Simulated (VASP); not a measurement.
# TeAs (I4/mmm) in VASP: further runs

TeAs is run at these levels: PBEsol; tasks: single point.

All numbers are computed with VASP 6.6.1; they aren't measurements. Logs are shortened: lines on timing, memory, paths and dates and some standing lists are left out, and cuts for length are marked.

### 1 The cell of the first run

Symmetry: I4/mmm, No. 139, tetragonal system. Conventional cell: a = 4.197 Å, b = 4.197 Å, c = 6.714 Å, α = 90.00°, β = 90.00°, γ = 90.00°. Within 3.9 Å of Te (site symmetry 4/mmm) lie 6 As at 2.97 to 3.36 Å. Within 3.9 Å of As (site symmetry 4/mmm) lie 6 Te at 2.97 to 3.36 Å.

### 2 Single point, PBEsol (strain +0.1312 x Voigt [0, 1, 0, 0, 0, 0])

INCAR

```
SYSTEM = TeAs
PREC     = Accurate       ! precision mode
ENCUT    = 520            ! plane-wave cutoff, eV
EDIFF    = 1E-7           ! SCF threshold, eV
ISMEAR   = 0              ! smearing method
SIGMA    = 0.15           ! smearing width, eV
LREAL    = .FALSE.        ! projectors in reciprocal space
LASPH    = .TRUE.         ! aspherical terms in the spheres
NELM     = 60             ! most SCF steps
ALGO     = Normal         ! electronic algorithm
ISIF     = 2              ! what is computed and relaxed
LWAVE    = .FALSE.        ! write WAVECAR
LCHARG   = .FALSE.        ! write CHGCAR
GGA      = PS             ! functional
NBANDS   = 12             ! bands
```

KPOINTS

```
Automatic mesh
0
G
  14 14 14
  0 0 0
```

POSCAR

```
TeAs
1.0
    0.0000000000      3.3570249104      2.9676670000
    2.9676670000      0.0000000000      2.9676670000
    2.9676670000      3.3570249104      0.0000000000
Te As
1 1
Direct
    0.5000000000      0.5000000000      0.5000000000
    0.0000000000      0.0000000000      0.0000000000
```

Potentials or basis: VASP PAW PBE potentials, release 64 (Te, As).

Launch:

```sh
> cat potpaw_PBE.64/Te/POTCAR potpaw_PBE.64/As/POTCAR > POTCAR
> mpirun -np 1 vasp_std > vasp.out
```

OUTCAR:

```text
SYSTEM = TeAs
   PREC = Accurate
   ENCUT = 520
   EDIFF = 1E-7
   ISMEAR = 0
   LREAL = .FALSE.
   LASPH = .TRUE.
   NELM = 60
   ISIF = 2
   GGA = PS

 ion  position               nearest neighbor table
   1  0.500  0.500  0.500-   2 2.97   2 2.97   2 2.97   2 2.97
   2  0.000  0.000  0.000-   1 2.97   1 2.97   1 2.97   1 2.97

  LATTYP: Found a body centered tetragonal cell.
 ALAT       =     4.1969149200
 C/A-ratio  =     1.5997583818

  Lattice vectors:

 A1 = (   0.0000000000,  -3.3570249104,   2.9676670000)
 A2 = (   0.0000000000,  -3.3570249104,  -2.9676670000)
 A3 = (   2.9676670000,   3.3570249104,   0.0000000000)

Analysis of symmetry for initial positions (statically):
=====================================================================
 Subroutine PRICEL returns:
 Original cell was already a primitive cell.

 Routine SETGRP: Setting up the symmetry group for a
 body centered tetragonal supercell.

 Subroutine GETGRP returns: Found 16 space group operations
 (whereof 16 operations were pure point group operations)
 out of a pool of 16 trial point group operations.

The static configuration has the point symmetry D_4h.

Analysis of symmetry for dynamics (positions and initial velocities):
=====================================================================
 Subroutine PRICEL returns:
 Original cell was already a primitive cell.

 Routine SETGRP: Setting up the symmetry group for a
 body centered tetragonal supercell.

 Subroutine GETGRP returns: Found 16 space group operations
 (whereof 16 operations were pure point group operations)
 out of a pool of 16 trial point group operations.

The dynamic configuration has the point symmetry D_4h.

 Subroutine INISYM returns: Found 16 space group operations
 (whereof 16 operations are pure point group operations),
 and found     1 'primitive' translations

----------------------------------------------------------------------------------------

                                     Primitive cell

  volume of cell :      59.1310

  direct lattice vectors                    reciprocal lattice vectors
     0.000000000  3.357024910  2.967667000    -0.168482515  0.148941403  0.168482515
     2.967667000  0.000000000  2.967667000     0.168482515 -0.148941403  0.168482515
     2.967667000  3.357024910  0.000000000     0.168482515  0.148941403 -0.168482515

  length of vectors
     4.480699016  4.196914920  4.480699016     0.280991561  0.280991561  0.280991561

  position of ions in fractional coordinates (direct lattice)
     0.500000000  0.500000000  0.500000000
     0.000000000  0.000000000  0.000000000

  ion indices of the primitive-cell ions
   primitive index   ion index
                 1           1
                 2           2

----------------------------------------------------------------------------------------

 KPOINTS: Automatic mesh

Automatic generation of k-mesh.
 Grid dimensions read from file:
 generate k-points for:   14   14   14

 Generating k-lattice:

  Cartesian coordinates                     Fractional coordinates (reciprocal lattice)
    -0.012034465  0.010638672  0.012034465     0.071428571  0.000000000  0.000000000
     0.012034465 -0.010638672  0.012034465    -0.000000000  0.071428571 -0.000000000
     0.012034465  0.010638672 -0.012034465     0.000000000  0.000000000  0.071428571

  Length of vectors
     0.020070826  0.020070826  0.020070826

  Shift w.r.t. Gamma in fractional coordinates (k-lattice)
     0.000000000  0.000000000  0.000000000

 Subroutine IBZKPT returns following result:
 ===========================================

 Found    244 irreducible k-points:

 Following reciprocal coordinates:
            Coordinates               Weight
  0.000000  0.000000  0.000000      1.000000
  0.071429  0.000000  0.000000      8.000000
  0.142857  0.000000 -0.000000      8.000000
  0.214286  0.000000  0.000000      8.000000
  0.285714  0.000000  0.000000      8.000000
  0.357143  0.000000  0.000000      8.000000
[... 16 lines left out ...]
  0.214286  0.142857  0.000000     16.000000
  0.285714  0.142857  0.000000     16.000000
 [... further k-points ...]
   k-points           NKPTS =    244   k-points in BZ     NKDIM =    244   number of bands    NBANDS=     12
   number of dos      NEDOS =    301   number of ions     NIONS =      2
   total plane-waves  NPLWV =  41472
   dimension x,y,z NGX =    36 NGY =   32 NGZ =   36
   dimension x,y,z NGXF=    72 NGYF=   64 NGZF=   72
   ions per type =               1   1
   NGX,Y,Z   is equivalent  to a cutoff of  13.36, 12.68, 13.36 a.u.
   NGXF,Y,Z  is equivalent  to a cutoff of  26.71, 25.35, 26.71 a.u.
 SYSTEM =  TeAs
   PREC   = accura    normal or accurate (medium, high low for compatibility)
   ISTART =      0    job   : 0-new  1-cont  2-samecut
   ICHARG =      2    charge: 1-file 2-atom 10-const
   ISPIN  =      1    spin polarized calculation?
   LNONCOLLINEAR =      F non collinear calculations
   LSORBIT =      F    spin-orbit coupling
   LASPH  =      T    aspherical Exc in radial PAW
   ENCUT  =  520.0 eV  38.22 Ry    6.18 a.u.   8.33  7.80  8.33*2*pi/ulx,y,z
   NELM   =     60;   NELMIN=  2; NELMDL= -5     # of ELM steps
   EDIFF  = 0.1E-06   stopping-criterion for ELM
   LREAL  =      F    real-space projection
   EDIFFG = 0.1E-05   stopping-criterion for IOM
   NSW    =      0    number of steps for IOM
   IBRION =     -1    ionic relax: 0-MD 1-quasi-New 2-CG
   NFREE  =      0    steps in history (QN), initial steepest desc. (CG)
   ISIF   =      2    stress and relaxation
   ISYM   =      2    0-nonsym 1-usesym 2-fastsym
   POTIM  = 0.5000    time-step for ionic-motion
   TEBEG  =    0.0;   TEEND  =   0.0 temperature during run
   PSTRESS=    0.0 pullay stress
   NELECT =      11.0000    total number of electrons
   NUPDOWN=      -1.0000    fix difference up-down
   EMIN   =  10.00;   EMAX   =-10.00  energy-range for DOS
   EFERMI =   0.00;   METHOD = LEGACY
   ISMEAR =     0;   SIGMA  =   0.15  broadening in eV -4-tet -1-fermi 0-gaus
   EFERMI_NEDOS =   21; number of points for ismear=-14 and -15
   IALGO  =     38    algorithm
   IMIX   =      4    mixing-type and parameters
     AMIX     =   0.40;   BMIX     =  1.00
     AMIX_MAG =   1.60;   BMIX_MAG =  1.00
  volume/ion in A,a.u.               =      29.57       199.52
  Fermi-wavevector in a.u.,A,eV,Ry     =   0.934546  1.766036 11.883009  0.873377
  Thomas-Fermi vector in A             =   2.061362
   LORBIT       =      0    0 simple, 1 ext, 2 COOP (PROOUT), +10 PAW based schemes
   GGA     = PS    functional components
   LHFCALC =     F    Hartree Fock is set to
   AEXX    =    0.0000 exact exchange contribution
   IVDW    =     0    specifies the selected vdW correction
   LEPSILON=     F    determine dielectric tensor
   LRPA    =     F    only Hartree local field effects (RPA)
 non-spin polarized calculation
 Gauss-broadening in eV      SIGMA  =   0.15
  energy-cutoff  :      520.00
  volume of cell :       59.13
 maximum number of plane-waves:      1613
 NGX is ok and might be reduce to    36
   NGX = 17   NGY = 15   NGZ = 17

 number of electron      10.9999999 magnetization

 Free energy of the ion-electron system (eV)
  ---------------------------------------------------
  ext. energy  EPLUGINS =         0.00000000
  ---------------------------------------------------
  free energy    TOTEN  =        -8.14441534 eV

  energy without entropy =       -8.12810600  energy(sigma->0) =       -8.13626067

 E-fermi :   4.7299     XC(G=0):  -9.3813

 val. band max:        4.7273327445   @ k =  -0.3571   0.0000   0.0714
 cond. band min:       4.7307289377   @ k =  -0.2857   0.0000   0.0714
 fundamental gap:      0.0033961932
 Fermi energy:         4.7299051893

 k-point     1 :       0.0000    0.0000    0.0000
  band No.  band energies     occupation
      1      -8.5859      2.00000
      2      -2.6447      2.00000
      3       2.0118      2.00000
      4       2.0118      2.00000
      5       3.7203      2.00000
      6       5.1213      0.00022
      7       7.8080      0.00000
      8       7.8080      0.00000
      9       9.3444      0.00000
     10      10.1052      0.00000
     11      10.4550      0.00000
     12      10.4550      0.00000

 k-point     2 :       0.0714    0.0000    0.0000
  band No.  band energies     occupation
      1      -8.5376      2.00000
      2      -2.7856      2.00000
      3       2.0429      2.00000
      4       2.0881      2.00000
      5       3.6871      2.00000
      6       5.0166      0.00687
      7       7.5625      0.00000
      8       7.6023      0.00000
      9       9.4508      0.00000
     10      10.3195      0.00000
     11      10.4111      0.00000
     12      10.5408      0.00000

 k-point     3 :       0.1429    0.0000   -0.0000
  band No.  band energies     occupation
      1      -8.3935      2.00000
      2      -3.1699      2.00000
      3       2.1370      2.00000
      4       2.2879      2.00000
      5       3.5945      2.00000
      6       4.7553      0.81078
      7       6.9756      0.00000
      8       7.0943      0.00000
      9       9.7396      0.00000
     10      10.4481      0.00000
     11      10.7965      0.00000
     12      10.9098      0.00000

 k-point     4 :       0.2143    0.0000    0.0000
  band No.  band energies     occupation
      1      -8.1557      2.00000
      2      -3.7165      2.00000
      3       2.2966      2.00000
      4       2.5576      2.00000
      5       3.4620      2.00000
      6       4.4363      1.99436
      7       6.2639      0.00000
      8       6.4604      0.00000
      9      10.1313      0.00000
     10      10.8040      0.00000
     11      11.2181      0.00000
     12      11.7583      0.00000

 k-point     5 :       0.2857    0.0000    0.0000
  band No.  band energies     occupation
      1      -7.8284      2.00000
      2      -4.3485      2.00000
      3       2.5244      2.00000
      4       2.8615      2.00000
      5       3.3189      2.00000
      6       4.1359      2.00000
      7       5.5446      0.00000
      8       5.8120      0.00000
      9      10.6238      0.00000
     10      11.5035      0.00000
     11      11.7996      0.00000
     12      12.7446      0.00000
[... 228 lines left out ...]
      1      -8.4680      2.00000
      2      -2.9484      2.00000
      3       1.8185      2.00000
      4       2.3518      2.00000
      5       3.7343      2.00000
      6       4.7008      1.21655
      7       6.9659      0.00000
      8       7.9090      0.00000
      9       9.4662      0.00000
     10      10.2928      0.00000
     11      10.8298      0.00000
     12      10.9523      0.00000

 k-point    22 :       0.1429    0.1429    0.0000
  band No.  band energies     occupation
      1      -8.2905      2.00000
      2      -3.3831      2.00000
      3       1.5373      2.00000
      4       3.2111      2.00000
      5       3.4164      2.00000
      6       5.2490      0.00000
      7       5.3712      0.00000
      8       8.0663      0.00000
      9       9.3823      0.00000
     10      10.4144      0.00000
     11      10.4619      0.00000
     12      11.6214      0.00000

 k-point    23 :       0.2143    0.1429    0.0000
  band No.  band energies     occupation
      1      -8.0988      2.00000
      2      -3.7406      2.00000
      3       1.4116      2.00000
      4       2.9941      2.00000
      5       3.9206      2.00000
      6       4.4896      1.97654
      7       5.3895      0.00000
      8       7.9696      0.00000
      9       9.1647      0.00000
     10      10.7744      0.00000
     11      11.0776      0.00000
     12      12.1749      0.00000

 k-point    24 :       0.2857    0.1429    0.0000
  band No.  band energies     occupation
      1      -7.8175      2.00000
      2      -4.2206      2.00000
      3       1.4298      2.00000
      4       2.7848      2.00000
      5       3.4996      2.00000
      6       4.6973      1.24170
      7       5.2466      0.00000
      8       7.5530      0.00000
      9       9.2268      0.00000
     10      11.4780      0.00000
     11      11.8678      0.00000
     12      12.7881      0.00000

 [... further k-points ...]

------------------------ aborting loop because EDIFF is reached ----------------------------------------

  FORCE on cell =-STRESS in cart. coord.  units (eV):
  Direction    XX          YY          ZZ          XY          YZ          ZX
  --------------------------------------------------------------------------------------
  -------------------------------------------------------------------------------------
  Total       -1.9382168     -3.8348989     -1.9382168      0.0000000      0.0000000      0.0000000
  in kB      -52.5167753   -103.9081491    -52.5167753      0.0000000      0.0000000      0.0000000
  external PRESSURE =     -69.6472332 kB  Pullay stress =       0.0000000 kB

 VOLUME and BASIS-vectors are now :
 -----------------------------------------------------------------------------
  energy-cutoff  :      520.00
  volume of cell :       59.13
      direct lattice vectors                 reciprocal lattice vectors
     0.000000000  3.357024910  2.967667000    -0.168482515  0.148941403  0.168482515
     2.967667000  0.000000000  2.967667000     0.168482515 -0.148941403  0.168482515
     2.967667000  3.357024910  0.000000000     0.168482515  0.148941403 -0.168482515

 POSITION                                       TOTAL-FORCE (eV/Angst)
 -----------------------------------------------------------------------------------
      2.96767      3.35702      2.96767         0.000000      0.000000     -0.000000
      0.00000      0.00000      0.00000        -0.000000     -0.000000      0.000000
 -----------------------------------------------------------------------------------
    total drift:                                0.000000      0.000000      0.000000

  FREE ENERGIE OF THE ION-ELECTRON SYSTEM (eV)
  ---------------------------------------------------
  free  energy   TOTEN  =        -8.1444153365 eV

  energy  without entropy=       -8.1281059967  energy(sigma->0) =       -8.13626067
```

Wall time 66 s (1 thread of Intel Xeon 6975P-C (Granite Rapids), shared host); peak memory 0.34 GiB.

What came out:

```yaml
Free_energy: -8.1444 eV
Pressure: -7.0 GPa
Band_gap_on_the_k_mesh: zero (an odd number of electrons rules out a gap without spin polarisation)
```

Stress tensor (GPa, compression positive):
```
 -5.25   0.00   0.00
  0.00 -10.39   0.00
  0.00   0.00  -5.25
```

Levels at points of the mesh, in eV from the Fermi level:
```tsv
k point	band 1	band 2	band 3	band 4	band 5	band 6	band 7	band 8	band 9	band 10
(0.00, 0.00, 0.00)	-13.32	-7.37	-2.72	-2.72	-1.01	0.39	3.08	3.08	4.61	5.38
(0.50, 0.00, 0.00)	-11.33	-10.78	-1.66	-1.26	-1.05	-0.96	-0.82	-0.32	8.03	8.45
(0.50, 0.50, 0.00)	-11.04	-9.77	-5.69	-4.60	-2.99	2.17	2.75	4.81	5.55	8.40
(0.50, 0.00, 0.50)	-12.20	-8.52	-5.21	-3.66	-3.66	2.86	3.85	3.91	3.91	8.96
```

Caveat: the cell differs from its parent crystal (strain +0.1312 x Voigt [0, 1, 0, 0, 0, 0]); the cell stands under tension; the PAW data sets were made with another functional, which shifts forces and pressure a little; spin-orbit coupling is left out, which moves the levels of the heavy elements.

(Part 1 of 2 ends here.)
